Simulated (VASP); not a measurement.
Wanted: the native input for a VASP 6.6.1 run.

```
Task                   : relaxation of cell and atoms
Functional             : vdW-DF-cx
Potentials or basis    : VASP PAW PBE potentials, release 64 (Cs_sv, Mg)
Cutoff                 : 600 eV
k mesh                 : 5 × 5 × 3
Occupations            : fermi-dirac, width 0.05 eV
Spin                   : no spin polarisation
Further INCAR settings : ALGO = Normal; EDIFF = 1e-07; IBRION = 2; EDIFFG = -0.02; NSW = 60; ISIF = 3
```

The structure of CsMg3 lies in POSCAR:

```
CsMg3
1.0
    3.7526040000      0.0000000000      0.0000000000
    0.0000000000      4.9007570000      0.0000000000
    0.0000000000      0.0000000000      8.4345170000
Cs Mg
1 3
Direct
    0.5000000000      0.0000000000      0.1375930000
    0.5000000000      0.5000000000      0.7490380000
    0.0000000000      0.5000000000      0.4491800000
    0.0000000000      0.0000000000      0.6641890000
```

The cell comes from a database or a generator and needn't be the stable form of this composition.

One way to write it, as run:

INCAR

```
SYSTEM = CsMg3
PREC = Accurate
ENCUT = 600
EDIFF = 1E-7
ISMEAR = -1
SIGMA = 0.05
LREAL = .False.
LASPH = .True.
NELM = 60
ALGO = Normal
ISIF = 3
LWAVE = .False.
LCHARG = .False.
GGA = CX
LUSE_VDW = .True.
AGGAC = 0.0
IBRION = 2
NSW = 60
EDIFFG = -0.02
```

KPOINTS

```
Automatic mesh
0
Gamma
  5 5 3
  0 0 0
```

Potentials or basis: VASP PAW PBE potentials, release 64 (Cs_sv, Mg).

The run is started by

```console
$ cat potpaw_PBE.64/Cs_sv/POTCAR potpaw_PBE.64/Mg/POTCAR > POTCAR
$ mpirun -np 1 vasp_std > vasp.out
```

Results of the run:

| Item | Value |
| --- | --- |
| Relaxed volume | 36.43 Å³/atom |
| Relaxed cell | a = 3.601 Å, b = 5.118 Å, c = 7.906 Å, α = 90.00°, β = 90.00°, γ = 90.00° |
| Space group after relaxing (to 0.05 Å) | Pmm2 (No. 25) |
| Energy gained by relaxing | 13.8 meV/atom |
| Ionic steps | 14 |
| Pressure after relaxing | 0.0 GPa |
| Largest force after relaxing | 0.018 eV/Å |
| Band gap on the k mesh | none (metal or under the smearing width) |

Caveat: the PAW data sets were made with another functional, which shifts forces and pressure a little.

It took 16 min on 1 thread of Intel(R) Xeon(R) 6975P-C (Granite Rapids), on a shared host, peak memory 0.71 GiB.
